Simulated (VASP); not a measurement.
# NaWO3 (P4/mmm) in VASP: further runs

NaWO3 is run at these levels: PBEsol; tasks: single point.

Everything below comes from runs of VASP 6.6.1. Logs are shortened: lines on timing, memory, paths and dates and some standing lists are left out, and cuts for length are marked.

**1. The cell of the first run**

It takes space group P4/mmm (No. 123, tetragonal). The conventional cell has a = 3.735 Å, b = 3.735 Å, c = 3.908 Å, α = 90.00°, β = 90.00°, γ = 90.00°. Na (site symmetry 4/mmm) has 12 O at 2.64 to 2.70 Å and 8 W at 3.28 Å within 3.5 Å. W (site symmetry 4/mmm) has 6 O at 1.87 to 1.95 Å within 2.5 Å. Within 2.8 Å of O (site symmetry 4/mmm) lie 2 W at 1.95 Å and 4 Na at 2.64 Å and 8 O at 2.70 Å. Within 2.5 Å of O (site symmetry mmm) lie 2 W at 1.87 Å.

**2. Single point, PBEsol (strain -0.030 along x and y, +0.015 along z)**

File INCAR:

```
SYSTEM = NaWO3
ALGO     = Normal         ! electronic algorithm
EDIFF    = 1E-6           ! SCF threshold, eV
ENCUT    = 520            ! plane-wave cutoff, eV
GGA      = PS             ! functional
ISIF     = 2              ! what is computed and relaxed
ISMEAR   = 0              ! smearing method
LASPH    = .TRUE.         ! aspherical terms in the spheres
LCHARG   = .FALSE.        ! write CHGCAR
LREAL    = .FALSE.        ! projectors in reciprocal space
LWAVE    = .FALSE.        ! write WAVECAR
NBANDS   = 28             ! bands
NELM     = 80             ! most SCF steps
PREC     = Accurate       ! precision mode
SIGMA    = 0.15           ! smearing width, eV
```

File KPOINTS:

```
k-points
0
G
  12 12 12
  0 0 0
```

File POSCAR:

```
NaWO3
1.0
    3.7345000000      0.0000000000      0.0000000000
    0.0000000000      3.7345000000      0.0000000000
    0.0000000000      0.0000000000      3.9077500000
Na W O
1 1 3
Direct
    0.0000000000      0.0000000000      0.0000000000
    0.5000000000      0.5000000000      0.5000000000
    0.5000000000      0.5000000000      0.0000000000
    0.0000000000      0.5000000000      0.5000000000
    0.5000000000      0.0000000000      0.5000000000
```

Potentials or basis: VASP PAW PBE potentials, release 64 (Na_pv, W_sv, O).

The run is started by

```
$ cat potpaw_PBE.64/Na_pv/POTCAR potpaw_PBE.64/W_sv/POTCAR potpaw_PBE.64/O/POTCAR > POTCAR
$ mpirun -np 1 vasp_std > vasp.out
```

OUTCAR:

```text
SYSTEM = NaWO3
   EDIFF = 1E-6
   ENCUT = 520
   GGA = PS
   ISIF = 2
   ISMEAR = 0
   LASPH = .TRUE.
   LREAL = .FALSE.
   NELM = 80
   PREC = Accurate

 ion  position               nearest neighbor table
   1  0.000  0.000  0.000-
   2  0.500  0.500  0.500-   4 1.87   5 1.87   5 1.87   4 1.87   3 1.95   3 1.95
   3  0.500  0.500  0.000-   2 1.95   2 1.95
   4  0.000  0.500  0.500-   2 1.87   2 1.87
   5  0.500  0.000  0.500-   2 1.87   2 1.87

  LATTYP: Found a simple tetragonal cell.
 ALAT       =     3.7345000000
 C/A-ratio  =     1.0463917526

  Lattice vectors:

 A1 = (   3.7345000000,   0.0000000000,   0.0000000000)
 A2 = (   0.0000000000,   3.7345000000,   0.0000000000)
 A3 = (   0.0000000000,   0.0000000000,   3.9077500000)

Analysis of symmetry for initial positions (statically):
=====================================================================
 Subroutine PRICEL returns:
 Original cell was already a primitive cell.

 Routine SETGRP: Setting up the symmetry group for a
 simple tetragonal supercell.

 Subroutine GETGRP returns: Found 16 space group operations
 (whereof 16 operations were pure point group operations)
 out of a pool of 16 trial point group operations.

The static configuration has the point symmetry D_4h.

Analysis of symmetry for dynamics (positions and initial velocities):
=====================================================================
 Subroutine PRICEL returns:
 Original cell was already a primitive cell.

 Routine SETGRP: Setting up the symmetry group for a
 simple tetragonal supercell.

 Subroutine GETGRP returns: Found 16 space group operations
 (whereof 16 operations were pure point group operations)
 out of a pool of 16 trial point group operations.

The dynamic configuration has the point symmetry D_4h.

 Subroutine INISYM returns: Found 16 space group operations
 (whereof 16 operations are pure point group operations),
 and found     1 'primitive' translations

----------------------------------------------------------------------------------------

                                     Primitive cell

  volume of cell :      54.4994

[... 86 lines left out ...]
   ISTART =      0    job   : 0-new  1-cont  2-samecut
   ICHARG =      2    charge: 1-file 2-atom 10-const
   ISPIN  =      1    spin polarized calculation?
   LNONCOLLINEAR =      F non collinear calculations
   LSORBIT =      F    spin-orbit coupling
   LASPH  =      T    aspherical Exc in radial PAW
   ENCUT  =  520.0 eV  38.22 Ry    6.18 a.u.   6.94  6.94  7.27*2*pi/ulx,y,z
   NELM   =     80;   NELMIN=  2; NELMDL= -5     # of ELM steps
   EDIFF  = 0.1E-05   stopping-criterion for ELM
   LREAL  =      F    real-space projection
   EDIFFG = 0.1E-04   stopping-criterion for IOM
   NSW    =      0    number of steps for IOM
   IBRION =     -1    ionic relax: 0-MD 1-quasi-New 2-CG
   NFREE  =      0    steps in history (QN), initial steepest desc. (CG)
   ISIF   =      2    stress and relaxation
   ISYM   =      2    0-nonsym 1-usesym 2-fastsym
   POTIM  = 0.5000    time-step for ionic-motion
   TEBEG  =    0.0;   TEEND  =   0.0 temperature during run
   PSTRESS=    0.0 pullay stress
   NELECT =      39.0000    total number of electrons
   NUPDOWN=      -1.0000    fix difference up-down
   EMIN   =  10.00;   EMAX   =-10.00  energy-range for DOS
   EFERMI =   0.00;   METHOD = LEGACY
   ISMEAR =     0;   SIGMA  =   0.15  broadening in eV -4-tet -1-fermi 0-gaus
   EFERMI_NEDOS =   21; number of points for ismear=-14 and -15
   IALGO  =     38    algorithm
   IMIX   =      4    mixing-type and parameters
     AMIX     =   0.40;   BMIX     =  1.00
     AMIX_MAG =   1.60;   BMIX_MAG =  1.00
  volume/ion in A,a.u.               =      10.90        73.56
  Fermi-wavevector in a.u.,A,eV,Ry     =   1.464308  2.767141 29.173588  2.144198
  Thomas-Fermi vector in A             =   2.580300
   LORBIT       =      0    0 simple, 1 ext, 2 COOP (PROOUT), +10 PAW based schemes
   GGA     = PS    functional components
   LHFCALC =     F    Hartree Fock is set to
   AEXX    =    0.0000 exact exchange contribution
   IVDW    =     0    specifies the selected vdW correction
   LEPSILON=     F    determine dielectric tensor
   LRPA    =     F    only Hartree local field effects (RPA)
 non-spin polarized calculation
 Gauss-broadening in eV      SIGMA  =   0.15
  energy-cutoff  :      520.00
  volume of cell :       54.50
 maximum number of plane-waves:      1492
 NGX is ok and might be reduce to    28
   NGX = 13   NGY = 13   NGZ = 15

 number of electron      38.9999979 magnetization

 Free energy of the ion-electron system (eV)
  ---------------------------------------------------
  ext. energy  EPLUGINS =         0.00000000
  ---------------------------------------------------
  free energy    TOTEN  =       -41.28801663 eV

  energy without entropy =      -41.27801747  energy(sigma->0) =      -41.28301705

 E-fermi :   6.8280     XC(G=0): -11.3611

 val. band max:        6.8212575548   @ k =   0.5000   0.1667   0.1667
 cond. band min:       6.8283439501   @ k =   0.0000   0.0000   0.2500
 fundamental gap:      0.0070863953
 Fermi energy:         6.8280210479

 k-point     1 :       0.0000    0.0000    0.0000
  band No.  band energies     occupation
      1     -69.2400      2.00000
      2     -33.6799      2.00000
      3     -33.6799      2.00000
      4     -33.5459      2.00000
      5     -17.8176      2.00000
      6     -17.7970      2.00000
[... 733 lines left out ...]
     27      16.2577      0.00000
     28      17.1446      0.00000

 [... further k-points ...]
[... 5 lines left out ...]
  --------------------------------------------------------------------------------------
  -------------------------------------------------------------------------------------
  Total        9.5324860      9.5324860      1.3296085      0.0000000      0.0000000      0.0000000
  in kB      280.2367321    280.2367321     39.0879283      0.0000000      0.0000000      0.0000000
  external PRESSURE =     199.8537975 kB  Pullay stress =       0.0000000 kB

 VOLUME and BASIS-vectors are now :
 -----------------------------------------------------------------------------
  energy-cutoff  :      520.00
  volume of cell :       54.50
      direct lattice vectors                 reciprocal lattice vectors
     3.734500000  0.000000000  0.000000000     0.267773464  0.000000000  0.000000000
     0.000000000  3.734500000  0.000000000     0.000000000  0.267773464  0.000000000
     0.000000000  0.000000000  3.907750000     0.000000000  0.000000000  0.255901734

 POSITION                                       TOTAL-FORCE (eV/Angst)
 -----------------------------------------------------------------------------------
      0.00000      0.00000      0.00000         0.000000      0.000000      0.000000
      1.86725      1.86725      1.95388         0.000000      0.000000      0.000000
      1.86725      1.86725      0.00000         0.000000      0.000000      0.000000
      0.00000      1.86725      1.95388         0.000000      0.000000      0.000000
      1.86725      0.00000      1.95388         0.000000      0.000000      0.000000
 -----------------------------------------------------------------------------------
    total drift:                                0.000000      0.000000      0.000000

  FREE ENERGIE OF THE ION-ELECTRON SYSTEM (eV)
  ---------------------------------------------------
  free  energy   TOTEN  =       -41.2880166345 eV

  energy  without entropy=      -41.2780174680  energy(sigma->0) =      -41.28301705
```

stdout:

```text
POSCAR found type information on POSCAR NaW O
 POSCAR found :  3 types and       5 ions
 scaLAPACK will be used
 -----------------------------------------------------------------------------
|                                                                             |
|                                                                             |
|     You enforced a specific xc type in the INCAR file but a different       |
|     I HOPE YOU KNOW WHAT YOU ARE DOING!                                     |
|                                                                             |
 -----------------------------------------------------------------------------

 LDA part: xc-table for (Slater+PW92), standard interpolation
 POSCAR, INCAR and KPOINTS ok, starting setup
 FFT: planning ... GRIDC
 FFT: planning ... GRID_SOFT
 FFT: planning ... GRID
 WAVECAR not read
 entering main loop
```

Run time: 3.9 min. Hardware: 1 thread of Intel Xeon Platinum 8488C (Sapphire Rapids), shared host; peak memory 0.36 GiB.

Results:

| Item | Value |
| --- | --- |
| Free energy | -41.2880 eV |
| Pressure | 20.0 GPa |
| Band gap on the k mesh | zero (an odd number of electrons rules out a gap without spin polarisation) |

Stress tensor (GPa, compression positive):
```
28.02  0.00  0.00
 0.00 28.02  0.00
 0.00  0.00  3.91
```

Levels at points of the mesh, in eV from the Fermi level:
```
           k point  band 17  band 18  band 19  band 20  band 21  band 22
(0.00, 0.00, 0.00)    -4.02    -3.97    -3.97    -1.69    -1.69    -1.68
(0.50, 0.00, 0.00)    -4.85    -4.16    -4.01    -1.57     2.03     2.06
(0.50, 0.50, 0.00)    -5.11    -4.97    -3.21     2.11     2.11     3.62
(0.00, 0.00, 0.50)    -5.00    -4.18    -4.18    -1.60     1.39     1.39
(0.50, 0.00, 0.50)    -5.47    -4.94    -3.18     1.43     2.06     3.21
(0.50, 0.50, 0.50)    -3.19    -3.15    -3.15     3.26     3.26     3.66
```

Caveat: the cell differs from its parent crystal (strain -0.030 along x and y, +0.015 along z); the stress differs along the axes, from 4 to 28 GPa; the PAW data sets were made with another functional, which shifts forces and pressure a little; spin-orbit coupling is left out, which moves the levels of the heavy elements; an odd number of electrons without spin polarisation forces a metal; a magnetic or distorted state may lie lower.

**3. Single point, PBEsol (strain -0.030 along x and y, +0.030 along z)**

File INCAR:

```
SYSTEM = NaWO3
PREC = Accurate ; ENCUT = 520
EDIFF = 1E-6 ; ISMEAR = 0
SIGMA = 0.15 ; LREAL = .FALSE.
LASPH = .TRUE. ; NELM = 80
ALGO = Normal ; ISIF = 2
LWAVE = .FALSE. ; LCHARG = .FALSE.
GGA = PS ; NBANDS = 28
```

File KPOINTS:

```
regular mesh
0
G
  12 12 12
  0 0 0
```

POSCAR, as its differences from that of step 2:

```diff
@@ -4,3 +4,3 @@
     0.0000000000      3.7345000000      0.0000000000
-    0.0000000000      0.0000000000      3.9077500000
+    0.0000000000      0.0000000000      3.9655000000
 Na W O
```

Potentials or basis: VASP PAW PBE potentials, release 64 (Na_pv, W_sv, O).

The run is started by

```
$ cat potpaw_PBE.64/Na_pv/POTCAR potpaw_PBE.64/W_sv/POTCAR potpaw_PBE.64/O/POTCAR > POTCAR
$ mpirun -np 1 vasp_std > vasp.out
```

It took 2.5 min on 1 thread of Intel Xeon Platinum 8488C (Sapphire Rapids), shared host; peak memory 0.36 GiB.

The run converged. Its results:

- Free energy: -41.2901 eV
- Pressure: 16.4 GPa
- Band gap on the k mesh: zero (an odd number of electrons rules out a gap without spin polarisation)

Stress tensor (GPa, compression positive):
```
26.23  0.00  0.00
 0.00 26.23  0.00
 0.00  0.00 -3.33
```

Levels at points of the mesh, in eV from the Fermi level:
| k point | band 16 | band 17 | band 18 | band 19 | band 20 | band 21 | band 22 | band 23 |
| --- | --- | --- | --- | --- | --- | --- | --- | --- |
| (0.00, 0.00, 0.00) | -4.26 | -3.93 | -3.86 | -3.86 | -1.63 | -1.63 | -1.62 | 2.05 |
| (0.50, 0.00, 0.00) | -5.36 | -4.70 | -4.08 | -3.88 | -1.51 | 2.08 | 2.12 | 3.16 |
| (0.50, 0.50, 0.00) | -4.91 | -4.91 | -4.89 | -3.14 | 2.17 | 2.17 | 3.67 | 3.98 |
| (0.00, 0.00, 0.50) | -5.72 | -4.91 | -4.12 | -4.12 | -1.55 | 1.25 | 1.25 | 4.29 |
| (0.50, 0.00, 0.50) | -5.45 | -5.39 | -4.89 | -3.11 | 1.30 | 2.11 | 3.15 | 5.57 |
| (0.50, 0.50, 0.50) | -8.38 | -3.13 | -3.07 | -3.07 | 3.19 | 3.19 | 3.70 | 4.77 |

Caveat: the cell differs from its parent crystal (strain -0.030 along x and y, +0.030 along z); the stress differs along the axes, from -3 to 26 GPa; the PAW data sets were made with another functional, which shifts forces and pressure a little; spin-orbit coupling is left out, which moves the levels of the heavy elements; an odd number of electrons without spin polarisation forces a metal; a magnetic or distorted state may lie lower.

**4. Single point, PBEsol (strain +0.000 along x and y, -0.030 along z)**

File INCAR:

```
SYSTEM = NaWO3
PREC = Accurate ; ENCUT = 520
EDIFF = 1E-6 ; ISMEAR = 0
SIGMA = 0.15 ; LREAL = .False.
LASPH = .True. ; NELM = 100
ALGO = Normal ; ISIF = 2
LWAVE = .False. ; LCHARG = .False.
GGA = PS ; NBANDS = 28
```

File KPOINTS:

```
Automatic mesh
0
Gamma
  12 12 12
  0 0 0
```

POSCAR, as its differences from that of step 3:

```diff
@@ -2,5 +2,5 @@
 1.0
-    3.7345000000      0.0000000000      0.0000000000
-    0.0000000000      3.7345000000      0.0000000000
-    0.0000000000      0.0000000000      3.9655000000
+    3.8500000000      0.0000000000      0.0000000000
+    0.0000000000      3.8500000000      0.0000000000
+    0.0000000000      0.0000000000      3.7345000000
 Na W O
```

The run is started by

```
$ cat potpaw_PBE.64/Na_pv/POTCAR potpaw_PBE.64/W_sv/POTCAR potpaw_PBE.64/O/POTCAR > POTCAR
$ mpirun -np 1 vasp_std > vasp.out
```

Wall time 3.4 min (1 thread of Intel Xeon Platinum 8488C (Sapphire Rapids), shared host); peak memory 0.36 GiB.

Results (log left out):

| Property | Result |
| --- | --- |
| Free energy | -41.4451 eV |
| Pressure | 14.8 GPa |
| Band gap on the k mesh | zero (an odd number of electrons rules out a gap without spin polarisation) |

Stress tensor (GPa, compression positive):
```
 9.04  0.00  0.00
 0.00  9.04  0.00
 0.00  0.00 26.26
```

Levels at points of the mesh, in eV from the Fermi level:
| k point | band 16 | band 17 | band 18 | band 19 | band 20 | band 21 | band 22 | band 23 |
| --- | --- | --- | --- | --- | --- | --- | --- | --- |
| (0.00, 0.00, 0.00) | -4.28 | -3.99 | -3.99 | -3.97 | -1.69 | -1.68 | -1.68 | 2.16 |
| (0.50, 0.00, 0.00) | -5.57 | -4.86 | -4.17 | -4.06 | -1.59 | 1.58 | 1.60 | 3.70 |
| (0.50, 0.50, 0.00) | -5.47 | -5.47 | -4.94 | -3.13 | 1.62 | 1.62 | 3.00 | 5.54 |
| (0.00, 0.00, 0.50) | -5.67 | -4.79 | -4.07 | -4.07 | -1.57 | 2.05 | 2.05 | 3.39 |
| (0.50, 0.00, 0.50) | -5.23 | -5.19 | -4.98 | -3.17 | 1.65 | 2.09 | 3.32 | 4.69 |
| (0.50, 0.50, 0.50) | -8.38 | -3.15 | -3.15 | -3.11 | 3.05 | 3.36 | 3.36 | 4.70 |

Caveat: the cell differs from its parent crystal (strain +0.000 along x and y, -0.030 along z); the stress differs along the axes, from 9 to 26 GPa; the PAW data sets were made with another functional, which shifts forces and pressure a little; spin-orbit coupling is left out, which moves the levels of the heavy elements; an odd number of electrons without spin polarisation forces a metal; a magnetic or distorted state may lie lower.

**5. Single point, PBEsol (strain -0.015 along x and y, +0.000 along z)**

File INCAR:

```
SYSTEM = NaWO3
  PREC = Accurate
  ENCUT = 520
  EDIFF = 1E-7
  ISMEAR = 0
  SIGMA = 0.15
  LREAL = .False.
  LASPH = .True.
  NELM = 100
  ALGO = Normal
  ISIF = 2
  LWAVE = .False.
  LCHARG = .True.
  GGA = PS
  LELF = .True.
  LVHAR = .True.
  NBANDS = 28
```

KPOINTS is that of step 4.

POSCAR, as its differences from that of step 4:

```diff
@@ -2,5 +2,5 @@
 1.0
-    3.8500000000      0.0000000000      0.0000000000
-    0.0000000000      3.8500000000      0.0000000000
-    0.0000000000      0.0000000000      3.7345000000
+    3.7922500000      0.0000000000      0.0000000000
+    0.0000000000      3.7922500000      0.0000000000
+    0.0000000000      0.0000000000      3.8500000000
 Na W O
```

The run is started by

```
$ cat potpaw_PBE.64/Na_pv/POTCAR potpaw_PBE.64/W_sv/POTCAR potpaw_PBE.64/O/POTCAR > POTCAR
$ mpirun -np 1 vasp_std > vasp.out
```

Run time: 4.1 min. Hardware: 1 thread of Intel Xeon Platinum 8488C (Sapphire Rapids), shared host; peak memory 0.36 GiB.

The run converged. Its results:

```yaml
Free_energy: -41.4917 eV
Pressure: 14.3 GPa
Band_gap_on_the_k_mesh: zero (an odd number of electrons rules out a gap without spin polarisation)
```

Stress tensor (GPa, compression positive):
```
16.97  0.00  0.00
 0.00 16.97  0.00
 0.00  0.00  9.06
```

Levels at points of the mesh, in eV from the Fermi level:
| k point | band 16 | band 17 | band 18 | band 19 | band 20 | band 21 | band 22 | band 23 |
| --- | --- | --- | --- | --- | --- | --- | --- | --- |
| (0.00, 0.00, 0.00) | -4.38 | -4.01 | -3.99 | -3.99 | -1.69 | -1.69 | -1.68 | 2.17 |
| (0.50, 0.00, 0.00) | -5.63 | -4.83 | -4.12 | -4.07 | -1.58 | 1.80 | 1.81 | 3.56 |
| (0.50, 0.50, 0.00) | -5.21 | -5.21 | -4.99 | -3.16 | 1.85 | 1.85 | 3.29 | 4.69 |
| (0.00, 0.00, 0.50) | -5.73 | -4.87 | -4.12 | -4.12 | -1.59 | 1.59 | 1.59 | 3.79 |
| (0.50, 0.00, 0.50) | -5.35 | -5.33 | -4.98 | -3.15 | 1.63 | 1.84 | 3.15 | 5.10 |
| (0.50, 0.50, 0.50) | -8.54 | -3.14 | -3.13 | -3.13 | 3.19 | 3.19 | 3.33 | 4.69 |

Caveat: the cell differs from its parent crystal (strain -0.015 along x and y, +0.000 along z); the stress differs along the axes, from 9 to 17 GPa; the PAW data sets were made with another functional, which shifts forces and pressure a little; spin-orbit coupling is left out, which moves the levels of the heavy elements; an odd number of electrons without spin polarisation forces a metal; a magnetic or distorted state may lie lower.

(Part 1 of 2 ends here.)

The gap in the log of VASP goes by the Fermi energy; the results here count the filled bands.